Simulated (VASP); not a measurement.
# BaCuGe (P-6m2) in VASP: a series of runs, part 2 of 2

VASP 6.6.1.

## 3. Single point, PBEsol

This run uses another cell than the first one, of 25.33 Å³/atom.

Contents of INCAR:

```
SYSTEM = BaCuGe
ALGO     = Normal         ! electronic algorithm
EDIFF    = 1E-6           ! SCF threshold, eV
ENCUT    = 600            ! plane-wave cutoff, eV
GGA      = PS             ! functional
GGA_COMPAT= .FALSE.      
ISIF     = 2              ! what is computed and relaxed
ISMEAR   = 1              ! smearing method
LASPH    = .TRUE.         ! aspherical terms in the spheres
LCHARG   = .FALSE.        ! write CHGCAR
LREAL    = .FALSE.        ! projectors in reciprocal space
LWAVE    = .FALSE.        ! write WAVECAR
NBANDS   = 24             ! bands
NELM     = 120            ! most SCF steps
PREC     = Accurate       ! precision mode
SIGMA    = 0.3            ! smearing width, eV
```

Contents of KPOINTS:

```
k-points
0
G
  6 6 5
  0 0 0
```

Contents of POSCAR:

```
BaCuGe
1.0
    4.1915481463      0.0000000000      0.0000000000
   -2.0957740731      3.6299877502      0.0000000000
    0.0000000000      0.0000000000      4.9945358285
Ba Cu Ge
1 1 1
Direct
    0.0000000000      0.0000000000      0.0000000000
    0.3333333333      0.6666666667      0.5000000000
    0.6666666667      0.3333333333      0.5000000000
```

Potentials or basis: VASP PAW PBE potentials, release 64 (Ba_sv, Cu, Ge_d).

The run is started by

```
$ cat potpaw_PBE.64/Ba_sv/POTCAR potpaw_PBE.64/Cu/POTCAR potpaw_PBE.64/Ge_d/POTCAR > POTCAR
$ mpirun -np 1 vasp_std > vasp.out
```

OUTCAR:

```text
SYSTEM = BaCuGe
   EDIFF = 1E-6
   ENCUT = 600
   GGA = PS
   ISIF = 2
   ISMEAR = 1
   LASPH = .TRUE.
   LREAL = .FALSE.
   NELM = 120
   PREC = Accurate

 ion  position               nearest neighbor table
   1  0.000  0.000  0.000-   2 3.48   3 3.48   2 3.48   3 3.48   3 3.48   3 3.48   2 3.48   2 3.48
                             3 3.48   3 3.48   2 3.48   2 3.48
   2  0.333  0.667  0.500-   3 2.42   3 2.42   3 2.42   1 3.48   1 3.48   1 3.48   1 3.48   1 3.48
                             1 3.48
   3  0.667  0.333  0.500-   2 2.42   2 2.42   2 2.42   1 3.48   1 3.48   1 3.48   1 3.48   1 3.48
                             1 3.48

  LATTYP: Found a hexagonal cell.
 ALAT       =     4.1915481463
 C/A-ratio  =     1.1915730547

  Lattice vectors:

 A1 = (   4.1915481463,   0.0000000000,   0.0000000000)
 A2 = (  -2.0957740731,   3.6299877502,   0.0000000000)
 A3 = (   0.0000000000,   0.0000000000,   4.9945358285)

Analysis of symmetry for initial positions (statically):
=====================================================================
 Subroutine PRICEL returns:
 Original cell was already a primitive cell.

 Routine SETGRP: Setting up the symmetry group for a
 hexagonal supercell.

 Subroutine GETGRP returns: Found 12 space group operations
 (whereof 12 operations were pure point group operations)
 out of a pool of 24 trial point group operations.

The static configuration has the point symmetry D_3h.

Analysis of symmetry for dynamics (positions and initial velocities):
=====================================================================
 Subroutine PRICEL returns:
 Original cell was already a primitive cell.

 Routine SETGRP: Setting up the symmetry group for a
 hexagonal supercell.

 Subroutine GETGRP returns: Found 12 space group operations
[... 115 lines left out ...]
   EFERMI =   0.00;   METHOD = LEGACY
   ISMEAR =     1;   SIGMA  =   0.30  broadening in eV -4-tet -1-fermi 0-gaus
   EFERMI_NEDOS =   21; number of points for ismear=-14 and -15
   IALGO  =     38    algorithm
   IMIX   =      4    mixing-type and parameters
     AMIX     =   0.40;   BMIX     =  1.00
     AMIX_MAG =   1.60;   BMIX_MAG =  1.00
  volume/ion in A,a.u.               =      25.33       170.94
  Fermi-wavevector in a.u.,A,eV,Ry     =   1.264268  2.389121 21.747204  1.598374
  Thomas-Fermi vector in A             =   2.397582
   LORBIT       =      0    0 simple, 1 ext, 2 COOP (PROOUT), +10 PAW based schemes
   GGA     = PS    functional components
   LHFCALC =     F    Hartree Fock is set to
   AEXX    =    0.0000 exact exchange contribution
   IVDW    =     0    specifies the selected vdW correction
   LEPSILON=     F    determine dielectric tensor
   LRPA    =     F    only Hartree local field effects (RPA)
 non-spin polarized calculation
 Methfessel and Paxton  Order N= 1 SIGMA  =   0.30
  energy-cutoff  :      600.00
  volume of cell :       75.99
 maximum number of plane-waves:      2558
 NGX is ok and might be reduce to    36
   NGX = 17   NGY = 17   NGZ = 19

 number of electron      34.9999993 magnetization

 Free energy of the ion-electron system (eV)
  ---------------------------------------------------
  ext. energy  EPLUGINS =         0.00000000
  ---------------------------------------------------
  free energy    TOTEN  =       -12.40322612 eV

  energy without entropy =      -12.39005909  energy(sigma->0) =      -12.39883711

 E-fermi :   3.7148     XC(G=0):  -9.9889

 val. band max:        3.6648453880   @ k =   0.1667  -0.0000   0.4000
 cond. band min:       3.7509341496   @ k =   0.3333   0.3333   0.2000
 fundamental gap:      0.0860887616
 Fermi energy:         3.7148226555

 k-point     1 :       0.0000    0.0000    0.0000
  band No.  band energies     occupation
      1     -23.7623      2.00000
      2     -19.7995      2.00000
      3     -19.7995      2.00000
      4     -19.7691      2.00000
      5     -19.7672      2.00000
      6     -19.7672      2.00000
[... 556 lines left out ...]
     23       9.4593     -0.00000
     24       9.8098      0.00000

------------------------ aborting loop because EDIFF is reached ----------------------------------------

  FORCE on cell =-STRESS in cart. coord.  units (eV):
  Direction    XX          YY          ZZ          XY          YZ          ZX
  --------------------------------------------------------------------------------------
  -------------------------------------------------------------------------------------
  Total        0.2121026      0.2121027     -0.5976723      0.0000000     -0.0000000      0.0000000
  in kB        4.4717954      4.4717968    -12.6008236      0.0000000     -0.0000000      0.0000000
  external PRESSURE =      -1.2190771 kB  Pullay stress =       0.0000000 kB

 VOLUME and BASIS-vectors are now :
 -----------------------------------------------------------------------------
  energy-cutoff  :      600.00
  volume of cell :       75.99
      direct lattice vectors                 reciprocal lattice vectors
     4.191548146  0.000000000  0.000000000     0.238575334  0.137741512  0.000000000
    -2.095774073  3.629987750  0.000000000     0.000000000  0.275483023  0.000000000
     0.000000000  0.000000000  4.994535829     0.000000000  0.000000000  0.200218806

 POSITION                                       TOTAL-FORCE (eV/Angst)
 -----------------------------------------------------------------------------------
      0.00000      0.00000      0.00000        -0.000000      0.000000      0.000000
     -0.00000      2.41999      2.49727        -0.000000      0.000000      0.000000
      2.09577      1.21000      2.49727         0.000000     -0.000000      0.000000
 -----------------------------------------------------------------------------------
    total drift:                                0.000001      0.000003     -0.000000

  FREE ENERGIE OF THE ION-ELECTRON SYSTEM (eV)
  ---------------------------------------------------
  free  energy   TOTEN  =       -12.4032261224 eV

  energy  without entropy=      -12.3900590905  energy(sigma->0) =      -12.39883711
```

stdout:

```text
POSCAR found type information on POSCAR BaCuGe
 POSCAR found :  3 types and       3 ions
 scaLAPACK will be used
 -----------------------------------------------------------------------------
|                                                                             |
|                                                                             |
|     You enforced a specific xc type in the INCAR file but a different       |
|     I HOPE YOU KNOW WHAT YOU ARE DOING!                                     |
|                                                                             |
 -----------------------------------------------------------------------------

 LDA part: xc-table for (Slater+PW92), standard interpolation
 POSCAR, INCAR and KPOINTS ok, starting setup
 FFT: planning ... GRIDC
 FFT: planning ... GRID_SOFT
 FFT: planning ... GRID
 WAVECAR not read
 entering main loop
```

It took 1.7 min on 1 thread of Intel Xeon 8259CL, shared host; peak memory 0.25 GiB.

What came out:

- Free energy: -12.4032 eV
- Pressure: -0.1 GPa
- Band gap on the k mesh: zero (an odd number of electrons rules out a gap without spin polarisation)

Stress tensor (GPa, compression positive):
```
 0.45  0.00  0.00
 0.00  0.45  0.00
 0.00  0.00 -1.26
```

Levels at points of the mesh, in eV from the Fermi level:
| k point | band 15 | band 16 | band 17 | band 18 | band 19 | band 20 |
| --- | --- | --- | --- | --- | --- | --- |
| (0.00, 0.00, 0.00) | -2.66 | -0.15 | 0.56 | 1.09 | 1.09 | 2.61 |
| (0.50, 0.00, 0.00) | -2.71 | -2.59 | -0.54 | 0.18 | 0.81 | 3.40 |

Caveat: so wide a smearing shifts energies and pressures; the PAW data sets were made with another functional, which shifts forces and pressure a little; spin-orbit coupling is left out, which moves the levels of the heavy elements.

## 4. Single point, PBEsol

This run uses another cell than the first one, of 26.11 Å³/atom.

Contents of INCAR:

```
SYSTEM = BaCuGe
PREC = Accurate ; ENCUT = 600
EDIFF = 1E-6 ; ISMEAR = 1
SIGMA = 0.3 ; LREAL = .FALSE.
LASPH = .TRUE. ; NELM = 120
ALGO = Normal ; ISIF = 2
LWAVE = .FALSE. ; LCHARG = .FALSE.
GGA = PS ; NBANDS = 24
GGA_COMPAT = .FALSE.
```

Contents of KPOINTS:

```
Automatic mesh
0
G
  6 6 5
  0 0 0
```

Contents of POSCAR:

```
BaCuGe
1.0
    4.2343220000      0.0000000000      0.0000000000
   -2.1171610000      3.6670310000      0.0000000000
    0.0000000000      0.0000000000      5.0455040000
Ba Cu Ge
1 1 1
Direct
    0.0000000000      0.0000000000      0.0000000000
    0.3333333333      0.6666666667      0.5000000000
    0.6666666667      0.3333333333      0.5000000000
```

The run is started by

```
$ cat potpaw_PBE.64/Ba_sv/POTCAR potpaw_PBE.64/Cu/POTCAR potpaw_PBE.64/Ge_d/POTCAR > POTCAR
$ mpirun -np 1 vasp_std > vasp.out
```

Run time: 1.7 min. Hardware: 1 thread of Intel Xeon 8259CL, shared host; peak memory 0.25 GiB.

The run converged. Its results:

```yaml
Free_energy: -12.3923 eV
Pressure: -1.6 GPa
Band_gap_on_the_k_mesh: zero (an odd number of electrons rules out a gap without spin polarisation)
```

Stress tensor (GPa, compression positive):
```
-1.13  0.00  0.00
 0.00 -1.13  0.00
 0.00  0.00 -2.46
```

Levels at points of the mesh, in eV from the Fermi level:
```
           k point  band 13  band 14  band 15  band 16  band 17  band 18  band 19  band 20  band 21  band 22
(0.00, 0.00, 0.00)    -2.78    -2.58    -2.58    -0.18     0.56     1.09     1.09     2.46     4.59     4.59
(0.50, 0.00, 0.00)    -2.84    -2.64    -2.63    -2.53    -0.50     0.17     0.83     3.34     3.96     4.06
```

Caveat: so wide a smearing shifts energies and pressures; the PAW data sets were made with another functional, which shifts forces and pressure a little; spin-orbit coupling is left out, which moves the levels of the heavy elements.

## 5. Single point, PBEsol

This run uses another cell than the first one, of 26.90 Å³/atom.

Contents of INCAR:

```
SYSTEM = BaCuGe
ALGO = Normal ; EDIFF = 1E-6
ENCUT = 600 ; GGA = PS
GGA_COMPAT = .FALSE. ; ISIF = 2
ISMEAR = 1 ; LASPH = .TRUE.
LCHARG = .FALSE. ; LREAL = .FALSE.
LWAVE = .FALSE. ; NBANDS = 24
NELM = 120 ; PREC = Accurate
SIGMA = 0.3
```

Contents of KPOINTS:

```
k-points
0
G
  6 6 5
  0 0 0
```

Contents of POSCAR:

```
BaCuGe
1.0
    4.2762487069      0.0000000000      0.0000000000
   -2.1381243534      3.7033405990      0.0000000000
    0.0000000000      0.0000000000      5.0954627342
Ba Cu Ge
1 1 1
Direct
    0.0000000000      0.0000000000      0.0000000000
    0.3333333333      0.6666666667      0.5000000000
    0.6666666667      0.3333333333      0.5000000000
```

The run is started by

```
$ cat potpaw_PBE.64/Ba_sv/POTCAR potpaw_PBE.64/Cu/POTCAR potpaw_PBE.64/Ge_d/POTCAR > POTCAR
$ mpirun -np 1 vasp_std > vasp.out
```

Run time: 1.7 min. Hardware: 1 thread of Intel Xeon 8259CL, shared host; peak memory 0.26 GiB.

Results (log left out):

- Free energy: -12.3617 eV
- Pressure: -2.8 GPa
- Band gap on the k mesh: zero (an odd number of electrons rules out a gap without spin polarisation)

Stress tensor (GPa, compression positive):
```
-2.46  0.00  0.00
 0.00 -2.46  0.00
 0.00  0.00 -3.46
```

Levels at points of the mesh, in eV from the Fermi level:
```csv
k point,band 13,band 14,band 15,band 16,band 17,band 18,band 19,band 20,band 21,band 22
"(0.00, 0.00, 0.00)",-2.71,-2.51,-2.51,-0.20,0.55,1.08,1.08,2.31,4.48,4.48
"(0.50, 0.00, 0.00)",-2.76,-2.57,-2.56,-2.47,-0.46,0.17,0.85,3.29,3.80,3.99
```

Caveat: so wide a smearing shifts energies and pressures; the PAW data sets were made with another functional, which shifts forces and pressure a little; spin-orbit coupling is left out, which moves the levels of the heavy elements.

## 6. Single point, PBEsol

This run uses another cell than the first one, of 27.68 Å³/atom.

Contents of INCAR:

```
PREC = Accurate
ENCUT = 600
EDIFF = 1E-6
ISMEAR = 1
SIGMA = 0.3
LREAL = F
LASPH = T
NELM = 120
ALGO = Normal
ISIF = 2
LWAVE = F
LCHARG = F
GGA = PS
NBANDS = 24
GGA_COMPAT = F
```

Contents of KPOINTS:

```
regular mesh
0
Gamma
  6 6 5
```

Contents of POSCAR:

```
BaCuGe
1.0
    4.3173690055      0.0000000000      0.0000000000
   -2.1586845027      3.7389518278      0.0000000000
    0.0000000000      0.0000000000      5.1444605740
Ba Cu Ge
1 1 1
Direct
    0.0000000000      0.0000000000      0.0000000000
    0.3333333333      0.6666666667      0.5000000000
    0.6666666667      0.3333333333      0.5000000000
```

Potentials or basis: VASP PAW PBE potentials, release 64 (Ba_sv, Cu, Ge_d).

The run is started by

```
$ cat potpaw_PBE.64/Ba_sv/POTCAR potpaw_PBE.64/Cu/POTCAR potpaw_PBE.64/Ge_d/POTCAR > POTCAR
$ mpirun -np 1 vasp_std > vasp.out
```

It took 1.7 min on 1 thread of Intel Xeon 8259CL, shared host; peak memory 0.26 GiB.

Results (log left out):

- Free energy: -12.3143 eV
- Pressure: -3.8 GPa
- Band gap on the k mesh: zero (an odd number of electrons rules out a gap without spin polarisation)

Stress tensor (GPa, compression positive):
```
-3.58  0.00  0.00
 0.00 -3.58  0.00
 0.00  0.00 -4.32
```

Levels at points of the mesh, in eV from the Fermi level:
```
           k point  band 13  band 14  band 15  band 16  band 17  band 18  band 19  band 20  band 21  band 22
(0.00, 0.00, 0.00)    -2.64    -2.45    -2.45    -0.21     0.53     1.06     1.06     2.17     4.37     4.37
(0.50, 0.00, 0.00)    -2.69    -2.50    -2.50    -2.42    -0.43     0.17     0.87     3.24     3.65     3.92
```

Caveat: the cell stands under tension; so wide a smearing shifts energies and pressures; the PAW data sets were made with another functional, which shifts forces and pressure a little; spin-orbit coupling is left out, which moves the levels of the heavy elements.

## 7. Summary

| cell | gap on the mesh (eV) | pressure (GPa) |
| --- | --- | --- |
| a = 4.148, b = 4.148, c = 4.943 Å, angles 90.0, 90.0, 120.0°, 3 atoms | none | 1.6 |
| a = 4.192, b = 4.192, c = 4.995 Å, angles 90.0, 90.0, 120.0°, 3 atoms | none | -0.1 |
| a = 4.234, b = 4.234, c = 5.046 Å, angles 90.0, 90.0, 120.0°, 3 atoms | none | -1.6 |
| a = 4.276, b = 4.276, c = 5.095 Å, angles 90.0, 90.0, 120.0°, 3 atoms | none | -2.8 |
| a = 4.317, b = 4.317, c = 5.144 Å, angles 90.0, 90.0, 120.0°, 3 atoms | none | -3.8 |

Alike in all rows: task single point; level PBEsol; potentials or basis VASP PAW PBE potentials, release 64 (Ba_sv, Cu, Ge_d); no spin polarisation; k mesh 6 × 6 × 5; cutoff (eV) 600; smearing methfessel-paxton 0.3 eV.

Caveats: so wide a smearing shifts energies and pressures; the PAW data sets were made with another functional, which shifts forces and pressure a little; spin-orbit coupling is left out, which moves the levels of the heavy elements; the cell stands under tension (at least some runs).

Total energies depend on the potentials used, so only differences within one code and one set of settings carry meaning.
